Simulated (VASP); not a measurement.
YSb, 2 atoms in the cell. The structure is cubic, space group Fm-3m (No. 225). Conventional cell: a = 6.190 Å, b = 6.190 Å, c = 6.190 Å, α = 90.00°, β = 90.00°, γ = 90.00°. Sb (site symmetry m-3m) is surrounded by 6 Y at 3.10 Å. Around Y (site symmetry m-3m) lie 6 Sb at 3.10 Å. 

```yaml
Program: VASP 6.6.1
Task: relaxation of cell and atoms
Functional: BLYP
Potentials_or_basis: VASP PAW PBE potentials, release 64 (Sb, Y_sv)
Cutoff: 600 eV
k_mesh: 8 × 8 × 8
Occupations: fermi-dirac, width 0.05 eV
Spin: no spin polarisation
Further_INCAR_settings: ALGO = Fast; EDIFF = 1e-06; IBRION = 2; EDIFFG = -0.02; NSW = 60; ISIF = 3
```

Potentials or basis: VASP PAW PBE potentials, release 64 (Sb, Y_sv).

Command:

```sh
$ cat potpaw_PBE.64/Sb/POTCAR potpaw_PBE.64/Y_sv/POTCAR > POTCAR
$ mpirun -np 1 vasp_std > vasp.out
```

Hardware: 1 thread of AMD EPYC 9R45 96-Core Processor (Zen 5) (shared host).

Task: How long does it take, and how much memory?

Result: Wall time 3.2 min on 1 thread of AMD EPYC 9R45 96-Core Processor (Zen 5), with other jobs on the host, peak memory 0.21 GiB. Counts: scf iterations 58, k points 29, ion steps 3.
